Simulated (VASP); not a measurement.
K2Pt:

```
K Pt
1.0
     0.00000    3.78146    3.78146
     3.78146    0.00000    3.78146
     3.78146    3.78146    0.00000
K Pt
2 1
Direct
  0.75000 0.75000 0.75000
  0.25000 0.25000 0.25000
  0.00000 0.00000 0.00000
```

The cell comes from a database or a generator and needn't be the stable form of this composition.

| Item | Value |
| --- | --- |
| Program | VASP 6.6.1 |
| Task | relaxation of cell and atoms |
| Functional | PBE |
| Potentials or basis | VASP PAW PBE potentials, release 64 (K_sv, Pt) |
| Cutoff | 600 eV |
| k mesh | 6 × 6 × 6 |
| Occupations | gaussian, width 0.02 eV |
| Spin | no spin polarisation |

At the start: pressure 0.7 GPa; volume 36.05 Å³/atom.

Problem. Where does the relaxation end?

Solution. Over 4 steps the energy falls by 3.6 meV/atom and the volume is 37.69 Å³/atom (+4.5 %); space group Fm-3m (No. 225, to 0.05 Å).

The path:
```tsv
step	energy change (eV)	largest force (eV/Å)	pressure (GPa)	volume (Å³)
1	0.0000	0.0000	0.73	108.15
2	-0.0084	0.0000	0.33	110.73
3	-0.0106	0.0000	-0.06	113.49
4	-0.0107	0.0000	-0.01	113.06
```

Final structure:
```xyz
3
Lattice="0.0000 3.8379 3.8379 3.8379 0.0000 3.8379 3.8379 3.8379 0.0000" Properties=species:S:1:pos:R:3 pbc="T T T"
K     5.7569    5.7569    5.7569
K     1.9190    1.9190    1.9190
Pt    0.0000    0.0000    0.0000
```

The PBE cell relaxation behind this (3 atoms in its input) took 2.9 min of wall time on one MPI rank of Intel Xeon Platinum 8488C (Sapphire Rapids). Launch command: `mpirun -np 1 vasp_std > vasp.out`. The host was shared, so the time is rough.
